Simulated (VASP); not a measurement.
## TiS2: X-ray absorption with a core hole

What does the core hole do to the absorption edge in TiS2? The cell has space group P-3m1. The start is a cell from a database of measured crystal structures.

Main program and level: VASP 6.6.1; LDA, no spin polarisation; plane waves and PAW (S, Ti_sv, S), in the first sound run; inputs show where later runs differ.

The database entry behind the starting cell is an old determination (1949), so it need not match the best structure at ambient conditions.

## (1) Starting point

Symmetry: P-3m1, No. 164, trigonal system. Conventional cell: a = 3.412 Å, b = 3.412 Å, c = 5.695 Å, α = 90.00°, β = 90.00°, γ = 120.00°. Nearest to S lie 3 Ti at 2.43 Å. Nearest to Ti lie 6 S at 2.43 Å. Farther neighbours and most contacts between anions are not listed.

## (2) Supercell without a hole

The cell without a hole gives, with ICORELEVEL = 1, the Kohn-Sham core levels of the initial state. It is a supercell, which puts a hole 5.9 Å from its nearest image.

INCAR reads:

```
SYSTEM = TiS2
PREC = Accurate
ENCUT = 400
EDIFF = 1E-05
NELM = 100
ISMEAR = 0
SIGMA = 0.05
LREAL = .FALSE.
ALGO = Normal
GGA = CA
NBANDS = 45
LASPH = .TRUE.
LWAVE = .FALSE.
LCHARG = .FALSE.
KPAR = 8
ICORELEVEL = 1
```

POSCAR reads:

```
TiS2
1.0
    0.0000000000     -5.9097573554      0.0000000000
    5.1180000000     -2.9548786777      0.0000000000
   -1.7060000000      2.9548786777      5.6950000000
S Ti S
1 3 5
Direct
    0.5833333333      0.2500000000      0.7500000000
    0.6666666667      0.6666666667      0.0000000000
    0.3333333333      0.3333333333      0.0000000000
    0.0000000000      0.0000000000      0.0000000000
    0.2500000000      0.9166666667      0.7500000000
    0.9166666667      0.5833333334      0.7500000000
    0.4166666667      0.7500000000      0.2500000000
    0.0833333333      0.4166666666      0.2500000000
    0.7500000000      0.0833333333      0.2500000000
```

KPOINTS reads:

```
Automatic mesh
0
Gamma
4 4 4
0 0 0
```

The projector-augmented-wave data sets are S, Ti_sv and S (PBE family, release 64).

Run with:

```console
mpirun -np 8 vasp_std
```

The log of the run:

```text
[banner, memory and clock lines left out]
running    8 mpi-ranks, on    1 nodes
 distrk:  each k-point on    1 cores,    8 groups
 distr:  one band on    1 cores,    1 groups

 POSCAR found type information on POSCAR S TiS
 POSCAR found :  3 types and       9 ions
|                                                                             |
|           W    W    AA    RRRRR   N    N  II  N    N   GGGG   !!!           |
|           W    W   A  A   R    R  NN   N  II  NN   N  G    G  !!!           |
|           W    W  A    A  R    R  N N  N  II  N N  N  G       !!!           |
|           W WW W  AAAAAA  RRRRR   N  N N  II  N  N N  G  GGG   !            |
|           WW  WW  A    A  R   R   N   NN  II  N   NN  G    G                |
|           W    W  A    A  R    R  N    N  II  N    N   GGGG   !!!           |
|                                                                             |
|     For optimal performance we recommend to set                             |
|       NCORE = 2 up to number-of-cores-per-socket                            |
|     NCORE specifies how many cores store one orbital (NPAR=cpu/NCORE).      |
|     This setting can greatly improve the performance of VASP for DFT.       |
|     The default, NCORE=1 might be grossly inefficient on modern             |
|     multi-core architectures or massively parallel machines. Do your        |
|     Unfortunately you need to use the default for GW and RPA                |
|     calculations (for HF NCORE is supported but not extensively tested      |
|     yet).                                                                   |
|                                                                             |

|                                                                             |
|               ----> ADVICE to this user running VASP <----                  |
|                                                                             |
|     You enforced a specific xc type in the INCAR file but a different       |
|     [... a line on the potential file left out ...]
|     I HOPE YOU KNOW WHAT YOU ARE DOING!                                     |
|                                                                             |

 LDA part: xc-table for (Slater(with rela. corr.)+CA(PZ))
 , standard interpolation
 POSCAR, INCAR and KPOINTS ok, starting setup
 FFT: planning ... GRIDC
 FFT: planning ... GRID_SOFT
 FFT: planning ... GRID
 WAVECAR not read
 entering main loop
       N       E                     dE             d eps       ncg     rms          rms(c)
DAV:   1     0.751069002720E+03    0.75107E+03   -0.29353E+04  1260   0.137E+03
DAV:   2     0.430730797195E+02   -0.70800E+03   -0.68625E+03  1321   0.425E+02
DAV:   3    -0.681049446335E+02   -0.11118E+03   -0.10808E+03  1905   0.151E+02
DAV:   4    -0.768960424606E+02   -0.87911E+01   -0.87673E+01  1952   0.395E+01
DAV:   5    -0.773439037271E+02   -0.44786E+00   -0.44771E+00  1824   0.746E+00    0.249E+01
DAV:   6    -0.694535937903E+02    0.78903E+01   -0.11011E+02  1673   0.570E+01    0.183E+01
DAV:   7    -0.669462373226E+02    0.25074E+01   -0.52206E+01  1732   0.364E+01    0.864E+00
DAV:   8    -0.660148392631E+02    0.93140E+00   -0.67825E+00  1634   0.140E+01    0.377E+00
DAV:   9    -0.660587296705E+02   -0.43890E-01   -0.45560E-01  1867   0.277E+00    0.252E+00
DAV:  10    -0.660249468354E+02    0.33783E-01   -0.75522E-01  1658   0.470E+00    0.119E+00
DAV:  11    -0.660048089898E+02    0.20138E-01   -0.16193E-01  1669   0.211E+00    0.315E-01
DAV:  12    -0.660043022233E+02    0.50677E-03   -0.84430E-03  1529   0.504E-01    0.182E-01
DAV:  13    -0.660041765771E+02    0.12565E-03   -0.60484E-04  1684   0.133E-01    0.903E-02
DAV:  14    -0.660041851306E+02   -0.85535E-05   -0.30621E-05  1284   0.290E-02
   1 F= -.66004185E+02 E0= -.66002557E+02  d E =-.325608E-02
```

The job ended after 10 s (8 MPI ranks of Intel Xeon 6975P-C (Granite Rapids), shared host; peak memory 2.1 GiB).

The logs omit lines about the potential files and the build; timing stands in the text.

OUTCAR, selected parts (step 2):

```text
ion  position               nearest neighbor table
   1  0.583  0.250  0.750-   3 2.43   4 2.43   2 2.43
   2  0.667  0.667  0.000-   9 2.43   6 2.43   7 2.43   8 2.43   5 2.43   1 2.43
   3  0.333  0.333  0.000-   5 2.43   8 2.43   1 2.43   6 2.43   9 2.43   7 2.43
   4  0.000  0.000  0.000-   6 2.43   8 2.43   5 2.43   9 2.43   1 2.43   7 2.43
   5  0.250  0.917  0.750-   3 2.43   4 2.43   2 2.43
   6  0.917  0.583  0.750-   4 2.43   2 2.43   3 2.43
   7  0.417  0.750  0.250-   2 2.43   4 2.43   3 2.43
   8  0.083  0.417  0.250-   4 2.43   3 2.43   2 2.43
   9  0.750  0.083  0.250-   2 2.43   4 2.43   3 2.43

  LATTYP: Found a trigonal (rhomboedric) cell.
 ALAT       =     6.6388831139
 COS(alpha) =     0.6037956319

 Subroutine GETGRP returns: Found  3 space group operations
 (whereof  1 operations were pure point group operations)

The static configuration has the point symmetry C_1 .
 The point group associated with its full space group is C_3 .

 Found     14 irreducible k-points:

   k-points           NKPTS =     14   k-points in BZ     NKDIM =     14   number of bands    NBANDS=     45

   dimension x,y,z NGX =    40 NGY =   40 NGZ =   48
   dimension x,y,z NGXF=    80 NGYF=   80 NGZF=   96

   ENCUT  =  400.0 eV  29.40 Ry    5.42 a.u.   9.64  9.64 10.83*2*pi/ulx,y,z

   NELECT =      72.0000    total number of electrons

 k-points in reciprocal lattice and weights: Automatic mesh
   0.00000000  0.00000000  0.00000000       0.016
   0.25000000 -0.00000000 -0.00000000       0.094
   0.50000000 -0.00000000 -0.00000000       0.047
   0.25000000  0.25000000 -0.00000000       0.094
   0.50000000  0.25000000 -0.00000000       0.094
  -0.25000000  0.25000000 -0.25000000       0.094
  -0.25000000  0.25000000  0.00000000       0.094
   0.50000000  0.50000000 -0.00000000       0.047
   0.00000000  0.00000000  0.25000000       0.031
[...]
0.50000000  0.25000000  0.25000000       0.094
   0.00000000  0.00000000  0.50000000       0.016

 the core state eigenenergies are
   1-  1s  -2393.6327  2s   -199.8062  2p   -144.5689
   2-  1s  -4858.7167  2s   -527.2663  2p   -434.5616
   3-  1s  -4858.7167  2s   -527.2663  2p   -434.5616
   4-  1s  -4858.7167  2s   -527.2663  2p   -434.5616
   5-  1s  -2393.6326  2s   -199.8061  2p   -144.5688
   6-  1s  -2393.6328  2s   -199.8062  2p   -144.5689
   7-  1s  -2393.6326  2s   -199.8061  2p   -144.5688
   8-  1s  -2393.6326  2s   -199.8061  2p   -144.5688
   9-  1s  -2393.6326  2s   -199.8061  2p   -144.5688

 E-fermi :   5.2290

 k-point     1 :       0.0000    0.0000    0.0000
  band No.  band energies     occupation
    ...
     30       2.9197      2.00000
     31       2.9197      2.00000
     32       2.9197      2.00000
     33       2.9197      2.00000
     34       5.2090      1.42789
     35       5.3073      0.02673
     36       5.3073      0.02673
     37       5.6334      0.00000
     38       5.6334      0.00000
     39       6.0288      0.00000
    ...

 k-point     2 :       0.2500   -0.0000   -0.0000
  band No.  band energies     occupation
    ...
     32       3.3758      2.00000
     33       3.5307      2.00000
     34       3.8207      2.00000
     35       4.3433      2.00000
     36       4.9826      2.00000
     37       5.7624      0.00000
     38       5.8612      0.00000
     39       6.1353      0.00000
     40       6.2498      0.00000
     41       6.5079      0.00000
    ...

 k-point     3 :       0.5000   -0.0000   -0.0000
  band No.  band energies     occupation
    ...
     33       3.9766      2.00000
     34       3.9805      2.00000
     35       4.2194      2.00000
     36       4.2194      2.00000
     37       5.0772      1.99998
     38       5.8748      0.00000
     39       5.8748      0.00000
     40       6.5736      0.00000
     41       6.5736      0.00000
     42       6.6546      0.00000
    ...

  Total       -7.4217880     -7.4217880     -5.6156165      0.0000001      0.0000000     -0.0000000
  in kB      -69.0327965    -69.0327965    -52.2329268      0.0000007      0.0000000     -0.0000000
  external PRESSURE =     -63.4328399 kB  Pullay stress =       0.0000000 kB

  energy-cutoff  :      400.00
  volume of cell :      172.25
      direct lattice vectors                 reciprocal lattice vectors
     0.000000000 -5.909757355  0.000000000    -0.097694412 -0.169211685  0.058530875
     5.118000000 -2.954878678  0.000000000     0.195388824  0.000000000  0.058530875
    -1.706000000  2.954878678  5.695000000     0.000000000  0.000000000  0.175592625

 POSITION                                       TOTAL-FORCE (eV/Angst)
 -----------------------------------------------------------------------------------
      0.00000     -1.96992      4.27125         0.000000      0.000000      0.368900
      3.41200     -5.90976      0.00000         0.000071     -0.000017      0.000002
      1.70600     -2.95488      0.00000        -0.000021      0.000071      0.000002
      0.00000      0.00000      0.00000        -0.000051     -0.000053      0.000002
      3.41200     -1.96992      4.27125         0.000000     -0.000000      0.368783
      1.70600     -4.92480      4.27125         0.000000     -0.000000      0.368854
      3.41200     -3.93984      1.42375        -0.000023      0.000017     -0.368848
      1.70600     -0.98496      1.42375         0.000026      0.000011     -0.368848
     -0.00000     -3.93984      1.42375        -0.000004     -0.000028     -0.368848
 -----------------------------------------------------------------------------------
    total drift:                               -0.000000      0.000002      0.000017

  FREE ENERGIE OF THE ION-ELECTRON SYSTEM (eV)
  ---------------------------------------------------
  free  energy   TOTEN  =       -66.0041851306 eV

  energy  without entropy=      -66.0009290531  energy(sigma->0) =      -66.00255709

[... 3 further parts left out ...]
```

This run has no spin polarisation, although Ti can carry a moment. The k-mesh is coarse for a metal. These are scalar-relativistic Kohn-Sham levels of the ground state, with no core hole, so they are not binding energies. The PAW data sets were made with PBE, though LDA sets exist; this is a small mismatch.

This step gave:

```
free energy (TOTEN)     : -66.0042 eV
energy at zero smearing : -66.0026 eV
Fermi energy            : 5.229 eV
pressure                : -6.343 GPa
```

The two shallowest core shells; atoms whose shallowest level rounds to another's at 0.01 eV are left out. Core levels, by row:

```
atom  shell  level below the Fermi level (eV)
  S1     2s                               205
  S1     2p                             149.8
 Ti2     2s                             532.5
 Ti2     2p                             439.8
```

## (3) K edge, Wyckoff site S d, full hole, excited electron kept

This step: supercell core-hole method, LDA, full hole, excited electron kept, no spin polarisation; plane waves and PAW (S, Ti_sv, S) (VASP 6.6.1).

One core electron of the first atom, a species of its own in POSCAR, is moved to the lowest empty state, so the cell stays neutral. NBANDS covers the range above the edge.

INCAR reads:

```
SYSTEM = TiS2
PREC = Accurate
ENCUT = 400
EDIFF = 1E-06
NELM = 100
ISMEAR = 0
SIGMA = 0.05
LREAL = .FALSE.
ALGO = Normal
GGA = CA
NBANDS = 136
LASPH = .TRUE.
LWAVE = .FALSE.
LCHARG = .FALSE.
KPAR = 8
ICORELEVEL = 2
CLNT = 1
CLN = 1
CLL = 0
CLZ = 1
CH_LSPEC = .TRUE.
CH_NEDOS = 1500
CH_SIGMA = 1
```

POSCAR is that of step 2.

KPOINTS is that of step 2.

Run with:

```console
mpirun -np 8 vasp_std
```

The log of the run:

```text
[banner, memory and clock lines left out]
running    8 mpi-ranks, on    1 nodes
 distrk:  each k-point on    1 cores,    8 groups
 distr:  one band on    1 cores,    1 groups

 POSCAR found type information on POSCAR S TiS
 POSCAR found :  3 types and       9 ions
 [... a notice as in an earlier step ...]

 [... a notice as in an earlier step ...]

 LDA part: xc-table for (Slater(with rela. corr.)+CA(PZ))
 , standard interpolation
 POSCAR, INCAR and KPOINTS ok, starting setup
 FFT: planning ... GRIDC
 FFT: planning ... GRID_SOFT
 FFT: planning ... GRID
 WAVECAR not read
 entering main loop
       N       E                     dE             d eps       ncg     rms          rms(c)
DAV:   1     0.689863304525E+03    0.68986E+03   -0.20298E+04  3808   0.457E+02
DAV:   2     0.152916525544E+02   -0.67457E+03   -0.61672E+03  3992   0.164E+02
DAV:   3    -0.703365744374E+02   -0.85628E+02   -0.81781E+02  4672   0.617E+01
DAV:   4    -0.749575879318E+02   -0.46210E+01   -0.44875E+01  4976   0.125E+01
DAV:   5    -0.750673256568E+02   -0.10974E+00   -0.10967E+00  4552   0.210E+00    0.296E+02
DAV:   6    -0.587617189770E+02    0.16306E+02   -0.13508E+01  5104   0.200E+01    0.821E+01
DAV:   7    -0.670260730006E+02   -0.82644E+01   -0.42034E+01  4848   0.235E+01    0.420E+01
DAV:   8    -0.558196028717E+02    0.11206E+02   -0.33443E+00  4768   0.107E+01    0.342E+01
DAV:   9    -0.554258246602E+02    0.39378E+00   -0.17364E+00  5512   0.391E+00    0.205E+01
DAV:  10    -0.554619921191E+02   -0.36167E-01   -0.86474E-01  4688   0.352E+00    0.490E+00
DAV:  11    -0.555081453414E+02   -0.46153E-01   -0.69419E-01  4568   0.311E+00    0.123E+01
DAV:  12    -0.553200363104E+02    0.18811E+00   -0.22644E-01  4552   0.170E+00    0.196E+00
DAV:  13    -0.553209484984E+02   -0.91219E-03   -0.11399E-02  4864   0.258E-01    0.179E+00
DAV:  14    -0.553217018739E+02   -0.75338E-03   -0.49396E-04  5072   0.472E-02    0.189E+00
DAV:  15    -0.553206374247E+02    0.10644E-02   -0.17173E-03  4648   0.158E-01    0.976E-02
DAV:  16    -0.553206600055E+02   -0.22581E-04   -0.15331E-04  4440   0.215E-02    0.262E-01
DAV:  17    -0.553206354632E+02    0.24542E-04   -0.50004E-05  4624   0.252E-02    0.213E-02
DAV:  18    -0.553206361884E+02   -0.72519E-06   -0.39836E-06  4232   0.422E-03
   1 F= -.55320636E+02 E0= -.55317442E+02  d E =-.638825E-02
 Starting Core_Hole_Spec
 Ending Core_Hole_Spec
```

It took 29 s on 8 MPI ranks; peak memory 2.6 GiB; 3.8 min of CPU time.

From OUTCAR (step 3):

```text
 Found     14 irreducible k-points:

   k-points           NKPTS =     14   k-points in BZ     NKDIM =     14   number of bands    NBANDS=    136

   NELECT =      73.0000    total number of electrons

 the core state eigenenergies are
   1-  1s  -2594.0544  2s   -239.2848  2p   -189.7948
   2-  1s  -4858.6820  2s   -527.1877  2p   -434.4871
   3-  1s  -4858.6820  2s   -527.1877  2p   -434.4871
   4-  1s  -4858.6820  2s   -527.1877  2p   -434.4871
   5-  1s  -2393.5586  2s   -199.7420  2p   -144.5036
   6-  1s  -2393.5571  2s   -199.7406  2p   -144.5022
   7-  1s  -2393.5842  2s   -199.7555  2p   -144.5183
   8-  1s  -2393.5842  2s   -199.7555  2p   -144.5183
   9-  1s  -2393.5842  2s   -199.7555  2p   -144.5183

 E-fermi :   5.4522

 k-point     1 :       0.0000    0.0000    0.0000
  band No.  band energies     occupation
    ...
     32       2.8917      2.00000
     33       2.9558      2.00000
     34       4.8036      2.00000
     35       4.8483      2.00000
     36       4.8483      2.00000
     37       5.6458      0.00000
     38       5.6458      0.00000
     39       6.0316      0.00000
     40       6.3084      0.00000
     41       6.3084      0.00000
    ...

 k-point     2 :       0.2500   -0.0000   -0.0000
  band No.  band energies     occupation
    ...
     32       3.2046      2.00000
     33       3.3768      2.00000
     34       3.6017      2.00000
     35       4.1463      2.00000
     36       4.6352      2.00000
     37       5.7105      0.00000
     38       5.8461      0.00000
     39       6.0466      0.00000
     40       6.1194      0.00000
     41       6.4067      0.00000
    ...

  Total       -7.1639070     -7.1639070     -4.3816667     -0.0000003     -0.0000000     -0.0000000
  in kB      -66.6341496    -66.6341496    -40.7555036     -0.0000029     -0.0000000     -0.0000000
  external PRESSURE =     -58.0079343 kB  Pullay stress =       0.0000000 kB

 POSITION                                       TOTAL-FORCE (eV/Angst)
 -----------------------------------------------------------------------------------
      0.00000     -1.96992      4.27125        -0.000000     -0.000000     -0.308253
      3.41200     -5.90976      0.00000         0.952990     -0.557262      0.438675
      1.70600     -2.95488      0.00000         0.006108      1.103944      0.438675
      0.00000      0.00000      0.00000        -0.959098     -0.546682      0.438675
      3.41200     -1.96992      4.27125         0.000000     -0.000000      0.335840
      1.70600     -4.92480      4.27125         0.000000     -0.000000      0.331873
      3.41200     -3.93984      1.42375         0.024780      0.055557     -0.558495
      1.70600     -0.98496      1.42375         0.035723     -0.049239     -0.558495
     -0.00000     -3.93984      1.42375        -0.060504     -0.006318     -0.558495
 -----------------------------------------------------------------------------------
    total drift:                               -0.000001      0.000003      0.001034

  FREE ENERGIE OF THE ION-ELECTRON SYSTEM (eV)
  ---------------------------------------------------
  free  energy   TOTEN  =       -55.3206361884 eV

  energy  without entropy=      -55.3142479413  energy(sigma->0) =      -55.31744206

[... 8 parts as in an earlier step ...]

[... 4 further parts left out ...]
```

This step gave:

- free energy (TOTEN): -55.3206 eV
- energy at zero smearing: -55.3174 eV
- Fermi energy: 5.452 eV
- pressure: -5.801 GPa

Smoothed further by a Gaussian, to a width of roughly 2 to 2.4 eV in all; heights scale with one over the cell volume; the energy axis is the program's own, and the fall at its high end is where NBANDS ends. Table of imaginary dielectric function times 10^5 by photon energy; read off at these points:

```
photon energy (eV)      xx      zz
            2408.0  3.5e-4  5.9e-4
            2410.0  0.0629  0.0684
            2412.0   0.507   0.432
            2413.6   0.708   0.638
            2414.0   0.691   0.646
            2416.0   0.158   0.224
            2418.0   0.379   0.457
            2420.0   0.841   0.770
            2420.7   0.883   0.793
            2422.0   0.819   0.748
            2424.0   0.532   0.503
            2426.0   0.395   0.355
            2428.0   0.415   0.460
            2430.0   0.464   0.532
            2432.0   0.598   0.573
            2432.3   0.604   0.574
            2434.0   0.536   0.501
            2436.0   0.388   0.404
            2438.0   0.427   0.394
            2440.0   0.441   0.392
            2442.0   0.279   0.309
            2444.0  0.0394  0.0525
            2446.0  3.7e-4  4.3e-4
            2448.0       0       0
```

The smoothed xx curve reaches a tenth of its top at about 2410 eV.

[end of part 1 of 2]

[Lines on the potential files, build, host, timing and source positions are cut from VASP's logs without a mark.]

[Logs are printed without paths, hosts, clocks, repeated set-up lines and the standing remarks that a program may print on its own settings, such as how far it seeks lower states.]

[Hosts, paths, dates, database ids (printed as entryN), source tags and the programs' standing remarks are cut or masked in the printed files.]
